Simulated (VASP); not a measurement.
A run of VASP 6.6.1:

Contents of INCAR:

```
SYSTEM = SrMg2
  AGGAC = 0.0
  ALGO = Fast
  EDIFF = 1E-6
  EDIFFG = -0.01
  ENCUT = 600
  GGA = CX
  IBRION = 2
  ISIF = 3
  ISMEAR = -1
  LASPH = .True.
  LCHARG = .False.
  LREAL = .False.
  LUSE_VDW = .True.
  LWAVE = .False.
  NELM = 100
  NSW = 40
  PREC = Accurate
  SIGMA = 0.05
```

KPOINTS

```
k-points
0
Gamma
  8 8 2
  0 0 0
```

Contents of POSCAR:

```
SrMg2
1.0
    3.7163379493      0.0000000000      0.0000000000
   -1.8581689747      3.2184430732      0.0000000000
    0.0000000000      0.0000000000     16.8646130000
Sr Mg
2 4
Direct
    0.6666666667      0.3333333333      0.7500000000
    0.3333333333      0.6666666667      0.2500000000
    0.3333333333      0.6666666667      0.5736380000
    0.3333333333      0.6666666667      0.9263620000
    0.6666666667      0.3333333333      0.0736380000
    0.6666666667      0.3333333333      0.4263620000
```

Potentials or basis: VASP PAW PBE potentials, release 64 (Sr_sv, Mg).

The run is started by

```console
$ cat potpaw_PBE.64/Sr_sv/POTCAR potpaw_PBE.64/Mg/POTCAR > POTCAR
$ mpirun -np 1 vasp_std > vasp.out
```

Hardware: 1 thread of Intel(R) Xeon(R) 6975P-C (Granite Rapids), with other jobs on the host.

Question: Estimate the wall time of this run.

Answer: Wall time 29 min on 1 thread of Intel(R) Xeon(R) 6975P-C (Granite Rapids) (shared host), peak memory 0.99 GiB. Counts: scf iterations 105, k points 20, ion steps 7.
